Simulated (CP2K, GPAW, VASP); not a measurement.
**One calculation of ZrZn, 3 ways**

```
Zr Zn
1.0
     3.32330    0.00000    0.00000
     0.00000    3.32330    0.00000
     0.00000    0.00000    3.32330
Zr Zn
1 1
Direct
  0.50000 0.50000 0.50000
  0.00000 0.00000 0.00000
```

The cell comes from a database or a generator and needn't be the stable form of this composition.

Alike in all runs: task single point; functional LDA; k mesh 8 × 8 × 8; occupations gaussian, width 0.05 eV; no spin polarisation; no spin-orbit coupling. LDA stands for any of its common fits. Pressure is positive in compression and, in plane waves, holds the error of the finite cutoff.

```tsv
program and potentials	plane-wave cutoff (eV)	notes	band gap (eV)	pressure (GPa)
VASP, LDA PAW files Zn, Zr_sv, 520 eV	520	-	no gap	-6.17
CP2K, GTH_POTENTIALS Zr GTH-PADE-q12, Zn GTH-PADE-q12; TZVP-MOLOPT-PBE-GTH basis	-	atomic basis	no gap	-6.43
GPAW, the program's PAW data sets (release 1.2.1) made for this functional	600	-	no gap	-6.95
```

None finds a gap. The pressure spans -6.95 (GPAW, the program's PAW data sets (release 1.2.1) made for this functional) to -6.17 GPa (VASP, LDA PAW files Zn, Zr_sv, 520 eV). Rows in atomic bases carry the error of their basis and grid, which can be large.

The functional is the same throughout but for its coding, so the spread measures potentials, basis and numerics; runs on potential files found faulty are left out.

Wall time with 2 atoms in the input: LDA single point in GPAW, 17 s on one thread of Arm Neoverse V1. Time covers all that its run computed. The hosts were shared with other jobs, which can slow a run.
